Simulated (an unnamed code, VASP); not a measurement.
## One calculation of BPd, two programs

```xyz
2
Lattice="2.9898 0.0000 0.0000 0.0000 2.9898 0.0000 0.0000 0.0000 2.9898" Properties=species:S:1:pos:R:3 pbc="T T T"
B     0.0000    0.0000    0.0000
Pd    1.4949    1.4949    1.4949
```

Alike in both runs: task single point; functional PBE; k mesh 6 × 6 × 6; occupations gaussian, width 0.1 eV; no spin polarisation.

```csv
,VASP,unnamed code
version,VASP 6.6.1,unnamed code
potentials or method,"VASP PAW PBE potentials, release 64 (B, Pd)","scalar-relativistic, plane waves, PAW"
plane-wave cutoff (eV),520,420
valence electrons in the cell,13,21
```

VASP gave:

| Property | Result |
| --- | --- |
| gap on the k mesh at the Fermi level (eV) | none |
| pressure (GPa) | -29.2 |

What did the unnamed code give for the same quantities?

gap on the k mesh at the Fermi level (eV): none; pressure (GPa): -29.1.

A gap of «none» marks a metal or a gap that the smearing closes. The functional is the same, so the differences come from potentials, cutoffs and numerics. The two sets of potentials don't hold the same shells in valence.

Caveats: so large a pressure means that the cell lies far from this level's equilibrium, or that cutoff or potentials fall short (VASP).

How long it took:

- unnamed code: 1.8 s of wall time on 1 thread (processor not recorded), started by `dft run input.yaml --threads 1 --pin off --max-ram 1331MiB --backend cpu --events-out ev --progress --plain --runs-dir out`.

Each time is that of a single run on a host shared with other jobs, which can slow it. A run may also have computed things that aren't shown. The unnamed code was a development build.
